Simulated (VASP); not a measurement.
# NaBeH3 (P4mm) in VASP: notebook

NaBeH3 is run at these levels: PBEsol; tasks: single point.

Everything below comes from runs of VASP 6.6.1. Logs are shortened: lines on timing, memory, paths and dates and some standing lists are left out, and cuts for length are marked.

### Step 1. The cell of the first run

Symmetry: P4mm, No. 99, tetragonal system. The conventional cell has a = 3.343 Å, b = 3.343 Å, c = 3.343 Å, α = 90.00°, β = 90.00°, γ = 90.00°. Within 3.1 Å of Na (site symmetry 4mm) lie 12 H at 2.36 Å and 8 Be at 2.89 to 2.90 Å. Within 2.2 Å of Be (site symmetry 4mm) lie 6 H at 1.66 to 1.68 Å. H (site symmetry 2mm) has 2 Be at 1.67 Å within 2.2 Å. H (site symmetry 4mm) has 2 Be at 1.66 to 1.68 Å within 2.2 Å.

### Step 2. Single point, PBEsol

INCAR reads:

```
PREC = Accurate ; ENCUT = 520
EDIFF = 1E-7 ; ISMEAR = 0
SIGMA = 0.01 ; LREAL = False
LASPH = True ; NELM = 60
ALGO = Normal ; ISIF = 2
LWAVE = False ; LCHARG = False
GGA = PS ; NBANDS = 14
```

KPOINTS reads:

```
Automatic mesh
0
Gamma
  7 7 7
```

POSCAR reads:

```
NaBeH3
1.0
    3.3428900000      0.0000000000      0.0000000000
    0.0000000000      3.3428900000      0.0000000000
    0.0000000000      0.0000000000      3.3428900000
Na Be H
1 1 3
Direct
    0.5000000000      0.5000000000      0.5000000000
    0.0000000000      0.0000000000      0.0029914236
    0.5000000000      0.0000000000      0.0000000000
    0.0000000000      0.5000000000      0.0000000000
    0.0000000000      0.0000000000      0.5000000000
```

Potentials or basis: VASP PAW PBE potentials, release 64 (Na_pv, Be, H).

Run with:

```console
$ cat potpaw_PBE.64/Na_pv/POTCAR potpaw_PBE.64/Be/POTCAR potpaw_PBE.64/H/POTCAR > POTCAR
$ mpirun -np 1 vasp_std > vasp.out
```

OUTCAR:

```text
PREC = Accurate
   ENCUT = 520
   EDIFF = 1E-7
   ISMEAR = 0
   LREAL = False
   LASPH = True
   NELM = 60
   ISIF = 2
   GGA = PS

 ion  position               nearest neighbor table
   1  0.500  0.500  0.500-
   2  0.000  0.000  0.003-
   3  0.500  0.000  0.000-
   4  0.000  0.500  0.000-
   5  0.000  0.000  0.500-

  LATTYP: Found a simple cubic cell.
 ALAT       =     3.3428900000

  Lattice vectors:

 A1 = (   3.3428900000,   0.0000000000,   0.0000000000)
 A2 = (   0.0000000000,   3.3428900000,   0.0000000000)
 A3 = (   0.0000000000,   0.0000000000,   3.3428900000)

Analysis of symmetry for initial positions (statically):
=====================================================================
 Subroutine PRICEL returns:
 Original cell was already a primitive cell.

 Routine SETGRP: Setting up the symmetry group for a
 simple cubic supercell.

 Subroutine GETGRP returns: Found  8 space group operations
 (whereof  8 operations were pure point group operations)
 out of a pool of 48 trial point group operations.

The static configuration has the point symmetry C_4v.

Analysis of symmetry for dynamics (positions and initial velocities):
=====================================================================
 Subroutine PRICEL returns:
 Original cell was already a primitive cell.

 Routine SETGRP: Setting up the symmetry group for a
 simple cubic supercell.

 Subroutine GETGRP returns: Found  8 space group operations
 (whereof  8 operations were pure point group operations)
 out of a pool of 48 trial point group operations.

The dynamic configuration has the point symmetry C_4v.

 Subroutine INISYM returns: Found  8 space group operations
 (whereof  8 operations are pure point group operations),
 and found     1 'primitive' translations

----------------------------------------------------------------------------------------

                                     Primitive cell

  volume of cell :      37.3565

  direct lattice vectors                    reciprocal lattice vectors
     3.342890000  0.000000000  0.000000000     0.299142359  0.000000000  0.000000000
     0.000000000  3.342890000  0.000000000     0.000000000  0.299142359  0.000000000
     0.000000000  0.000000000  3.342890000     0.000000000  0.000000000  0.299142359

  length of vectors
     3.342890000  3.342890000  3.342890000     0.299142359  0.299142359  0.299142359

  position of ions in fractional coordinates (direct lattice)
     0.500000000  0.500000000  0.500000000
     0.000000000  0.000000000  0.002991424
     0.500000000  0.000000000  0.000000000
     0.000000000  0.500000000  0.000000000
     0.000000000  0.000000000  0.500000000

  ion indices of the primitive-cell ions
   primitive index   ion index
                 1           1
                 2           2
                 3           3
                 4           4
                 5           5

----------------------------------------------------------------------------------------

 KPOINTS: Automatic mesh

Automatic generation of k-mesh.
 Grid dimensions read from file:
 generate k-points for:    7    7    7

 Generating k-lattice:

  Cartesian coordinates                     Fractional coordinates (reciprocal lattice)
     0.042734623  0.000000000  0.000000000     0.142857143  0.000000000  0.000000000
     0.000000000  0.042734623  0.000000000     0.000000000  0.142857143  0.000000000
     0.000000000  0.000000000  0.042734623     0.000000000  0.000000000  0.142857143

  Length of vectors
     0.042734623  0.042734623  0.042734623

  Shift w.r.t. Gamma in fractional coordinates (k-lattice)
     0.000000000  0.000000000  0.000000000

 Subroutine IBZKPT returns following result:
 ===========================================

 Found     40 irreducible k-points:

 Following reciprocal coordinates:
            Coordinates               Weight
  0.000000  0.000000  0.000000      1.000000
  0.142857  0.000000  0.000000      4.000000
  0.000000  0.000000  0.142857      2.000000
  0.285714  0.000000  0.000000      4.000000
  0.000000  0.000000  0.285714      2.000000
  0.428571  0.000000  0.000000      4.000000
[... 16 lines left out ...]
  0.142857  0.142857  0.142857      8.000000
  0.285714  0.142857  0.142857     16.000000
 [... further k-points ...]
   k-points           NKPTS =     40   k-points in BZ     NKDIM =     40   number of bands    NBANDS=     14
   number of dos      NEDOS =    301   number of ions     NIONS =      5
   total plane-waves  NPLWV =  21952
   dimension x,y,z NGX =    28 NGY =   28 NGZ =   28
   dimension x,y,z NGXF=    56 NGYF=   56 NGZF=   56
   ions per type =               1   1   3
   NGX,Y,Z   is equivalent  to a cutoff of  13.92, 13.92, 13.92 a.u.
   NGXF,Y,Z  is equivalent  to a cutoff of  27.85, 27.85, 27.85 a.u.
 SYSTEM =  unknown system
   PREC   = accura    normal or accurate (medium, high low for compatibility)
   ISTART =      0    job   : 0-new  1-cont  2-samecut
   ICHARG =      2    charge: 1-file 2-atom 10-const
   ISPIN  =      1    spin polarized calculation?
   LNONCOLLINEAR =      F non collinear calculations
   LSORBIT =      F    spin-orbit coupling
   LASPH  =      T    aspherical Exc in radial PAW
   ENCUT  =  520.0 eV  38.22 Ry    6.18 a.u.   6.22  6.22  6.22*2*pi/ulx,y,z
   NELM   =     60;   NELMIN=  2; NELMDL= -5     # of ELM steps
   EDIFF  = 0.1E-06   stopping-criterion for ELM
   LREAL  =      F    real-space projection
   EDIFFG = 0.1E-05   stopping-criterion for IOM
   NSW    =      0    number of steps for IOM
   IBRION =     -1    ionic relax: 0-MD 1-quasi-New 2-CG
   NFREE  =      0    steps in history (QN), initial steepest desc. (CG)
   ISIF   =      2    stress and relaxation
   ISYM   =      2    0-nonsym 1-usesym 2-fastsym
   POTIM  = 0.5000    time-step for ionic-motion
   TEBEG  =    0.0;   TEEND  =   0.0 temperature during run
   PSTRESS=    0.0 pullay stress
   NELECT =      12.0000    total number of electrons
   NUPDOWN=      -1.0000    fix difference up-down
   EMIN   =  10.00;   EMAX   =-10.00  energy-range for DOS
   EFERMI =   0.00;   METHOD = LEGACY
   ISMEAR =     0;   SIGMA  =   0.01  broadening in eV -4-tet -1-fermi 0-gaus
   EFERMI_NEDOS =   21; number of points for ismear=-14 and -15
   IALGO  =     38    algorithm
   IMIX   =      4    mixing-type and parameters
     AMIX     =   0.40;   BMIX     =  1.00
     AMIX_MAG =   1.60;   BMIX_MAG =  1.00
  volume/ion in A,a.u.               =       7.47        50.42
  Fermi-wavevector in a.u.,A,eV,Ry     =   1.121192  2.118745 17.103483  1.257071
  Thomas-Fermi vector in A             =   2.257843
   LORBIT       =      0    0 simple, 1 ext, 2 COOP (PROOUT), +10 PAW based schemes
   GGA     = PS    functional components
   LHFCALC =     F    Hartree Fock is set to
   AEXX    =    0.0000 exact exchange contribution
   IVDW    =     0    specifies the selected vdW correction
   LEPSILON=     F    determine dielectric tensor
   LRPA    =     F    only Hartree local field effects (RPA)
 non-spin polarized calculation
 Gauss-broadening in eV      SIGMA  =   0.01
  energy-cutoff  :      520.00
  volume of cell :       37.36
 maximum number of plane-waves:      1021
 NGX is ok and might be reduce to    28
   NGX = 13   NGY = 13   NGZ = 13

 number of electron      11.9999995 magnetization

 Free energy of the ion-electron system (eV)
  ---------------------------------------------------
  ext. energy  EPLUGINS =         0.00000000
  ---------------------------------------------------
  free energy    TOTEN  =       -15.66808071 eV

  energy without entropy =      -15.66808071  energy(sigma->0) =      -15.66808071

 E-fermi :   2.7351     XC(G=0):  -9.4715

 val. band max:        2.6762044943   @ k =   0.0000   0.0000   0.4286
 cond. band min:       3.8100474257   @ k =   0.4286   0.4286   0.4286
 fundamental gap:      1.1338429313
 Fermi energy:         2.7350795040

 k-point     1 :       0.0000    0.0000    0.0000
  band No.  band energies     occupation
      1     -21.0361      2.00000
      2     -21.0361      2.00000
      3     -21.0361      2.00000
      4      -7.0838      2.00000
      5       2.0135      2.00000
      6       2.0145      2.00000
      7       5.7537      0.00000
      8       5.7537      0.00000
      9       5.7549      0.00000
     10      12.3346      0.00000
     11      17.4125      0.00000
     12      17.4128      0.00000
     13      18.7663      0.00000
     14      18.7670      0.00000

 k-point     2 :       0.1429    0.0000    0.0000
  band No.  band energies     occupation
      1     -21.0514      2.00000
      2     -21.0347      2.00000
      3     -21.0347      2.00000
      4      -6.8504      2.00000
      5       0.6805      2.00000
      6       2.1307      2.00000
      7       5.9038      0.00000
      8       5.9046      0.00000
      9       7.1749      0.00000
     10      12.6665      0.00000
     11      15.6507      0.00000
     12      16.3095      0.00000
     13      16.9226      0.00000
     14      16.9226      0.00000

 k-point     3 :       0.0000    0.0000    0.1429
  band No.  band energies     occupation
      1     -21.0514      2.00000
      2     -21.0347      2.00000
      3     -21.0347      2.00000
      4      -6.8504      2.00000
      5       0.6801      2.00000
      6       2.1316      2.00000
      7       5.9038      0.00000
      8       5.9038      0.00000
      9       7.1753      0.00000
     10      12.6664      0.00000
     11      15.6509      0.00000
     12      16.3095      0.00000
     13      16.9225      0.00000
     14      16.9225      0.00000
[... 324 lines left out ...]
 k-point    23 :       0.1429    0.1429    0.1429
  band No.  band energies     occupation
      1     -21.0511      2.00000
      2     -21.0466      2.00000
      3     -21.0466      2.00000
      4      -6.3961      2.00000
      5       0.5163      2.00000
      6       0.5167      2.00000
      7       5.1733      0.00000
      8       8.4281      0.00000
      9       8.4289      0.00000
     10      12.3548      0.00000
     11      13.3841      0.00000
     12      13.3842      0.00000
     13      16.2185      0.00000
     14      19.6353      0.00000

 k-point    24 :       0.2857    0.1429    0.1429
  band No.  band energies     occupation
      1     -21.0811      2.00000
      2     -21.0456      2.00000
      3     -21.0429      2.00000
      4      -5.7406      2.00000
      5      -1.1997      2.00000
      6       0.8020      2.00000
      7       5.3508      0.00000
      8       8.7951      0.00000
      9      10.1271      0.00000
     10      11.1734      0.00000
     11      11.8838      0.00000
     12      13.5049      0.00000
     13      16.6384      0.00000
     14      17.9103      0.00000

 [... further k-points ...]

------------------------ aborting loop because EDIFF is reached ----------------------------------------

  FORCE on cell =-STRESS in cart. coord.  units (eV):
  Direction    XX          YY          ZZ          XY          YZ          ZX
  --------------------------------------------------------------------------------------
  -------------------------------------------------------------------------------------
  Total       -0.2049497     -0.2049497     -0.2021657      0.0000000      0.0000000      0.0000000
  in kB       -8.7900562     -8.7900562     -8.6706522      0.0000000      0.0000000      0.0000000
  external PRESSURE =      -8.7502548 kB  Pullay stress =       0.0000000 kB

 VOLUME and BASIS-vectors are now :
 -----------------------------------------------------------------------------
  energy-cutoff  :      520.00
  volume of cell :       37.36
      direct lattice vectors                 reciprocal lattice vectors
     3.342890000  0.000000000  0.000000000     0.299142359  0.000000000  0.000000000
     0.000000000  3.342890000  0.000000000     0.000000000  0.299142359  0.000000000
     0.000000000  0.000000000  3.342890000     0.000000000  0.000000000  0.299142359

 POSITION                                       TOTAL-FORCE (eV/Angst)
 -----------------------------------------------------------------------------------
      1.67145      1.67145      1.67145        -0.000000      0.000000      0.011104
      0.00000      0.00000      0.01000         0.000000     -0.000000     -0.017127
      1.67145      0.00000      0.00000         0.000000     -0.000000      0.006657
      0.00000      1.67145      0.00000        -0.000000     -0.000000      0.006657
      0.00000      0.00000      1.67145        -0.000000     -0.000000     -0.007291
 -----------------------------------------------------------------------------------
    total drift:                                0.000000      0.000000     -0.000003

  FREE ENERGIE OF THE ION-ELECTRON SYSTEM (eV)
  ---------------------------------------------------
  free  energy   TOTEN  =       -15.6680807081 eV

  energy  without entropy=      -15.6680807081  energy(sigma->0) =      -15.66808071
```

Run time: 14 s. Hardware: 1 thread of Intel Xeon Platinum 8375C at 2.90GHz (Ice Lake), shared host; peak memory 0.15 GiB.

Results:

```yaml
Free_energy: -15.6681 eV
Pressure: -0.9 GPa
Largest_force: 0.017 eV/Å
Band_gap_on_the_k_mesh: 1.13 eV, indirect (least direct gap 3.74 eV)
```

Forces in eV/Å, atoms in the order of the input:
```
Na   0.000  0.000  0.011
Be   0.000  0.000 -0.017
H    0.000  0.000  0.007
H    0.000  0.000  0.007
H    0.000  0.000 -0.007
```

Caveat: the PAW data sets were made with another functional, which shifts forces and pressure a little. A k mesh can miss the band edges.

### Step 3. Single point, PBEsol

INCAR reads:

```
ALGO     = Normal         # electronic algorithm
EDIFF    = 1E-7           # SCF threshold, eV
ENCUT    = 520            # plane-wave cutoff, eV
GGA      = PS             # functional
ISIF     = 2              # what is computed and relaxed
ISMEAR   = 0              # smearing method
LASPH    = T              # aspherical terms in the spheres
LCHARG   = F              # write CHGCAR
LREAL    = F              # projectors in reciprocal space
LWAVE    = F              # write WAVECAR
NBANDS   = 14             # bands
NELM     = 100            # most SCF steps
PREC     = Accurate       # precision mode
SIGMA    = 0.01           # smearing width, eV
```

KPOINTS reads:

```
k-points
0
Gamma
  7 7 7
```

Changes to POSCAR since step 2:

```diff
@@ -9,3 +9,3 @@
     0.5000000000      0.5000000000      0.5000000000
-    0.0000000000      0.0000000000      0.0029914236
+    0.0000000000      0.0000000000      0.0059828472
     0.5000000000      0.0000000000      0.0000000000
```

Potentials or basis: VASP PAW PBE potentials, release 64 (Na_pv, Be, H).

Run with:

```console
$ cat potpaw_PBE.64/Na_pv/POTCAR potpaw_PBE.64/Be/POTCAR potpaw_PBE.64/H/POTCAR > POTCAR
$ mpirun -np 1 vasp_std > vasp.out
```

Run time: 15 s. Hardware: 1 thread of Intel Xeon Platinum 8375C at 2.90GHz (Ice Lake), shared host; peak memory 0.15 GiB.

The run converged. Its results:

```
Free energy            : -15.6678 eV
Pressure               : -0.9 GPa
Largest force          : 0.035 eV/Å
Band gap on the k mesh : 1.13 eV, indirect (least direct gap 3.74 eV)
```

Forces in eV/Å, atoms in the order of the input:
```
Na   0.000  0.000  0.022
Be   0.000  0.000 -0.035
H    0.000  0.000  0.013
H    0.000  0.000  0.013
H    0.000  0.000 -0.014
```

Levels at points of the mesh, in eV from the valence-band top:
```csv
k point,band 2,band 3,band 4,band 5,band 6,band 7,band 8,band 9,band 10,band 11
"(0.00, 0.00, 0.00)",-23.71,-23.71,-9.76,-0.67,-0.66,3.08,3.08,3.08,9.66,14.73
```

Caveat: the PAW data sets were made with another functional, which shifts forces and pressure a little.
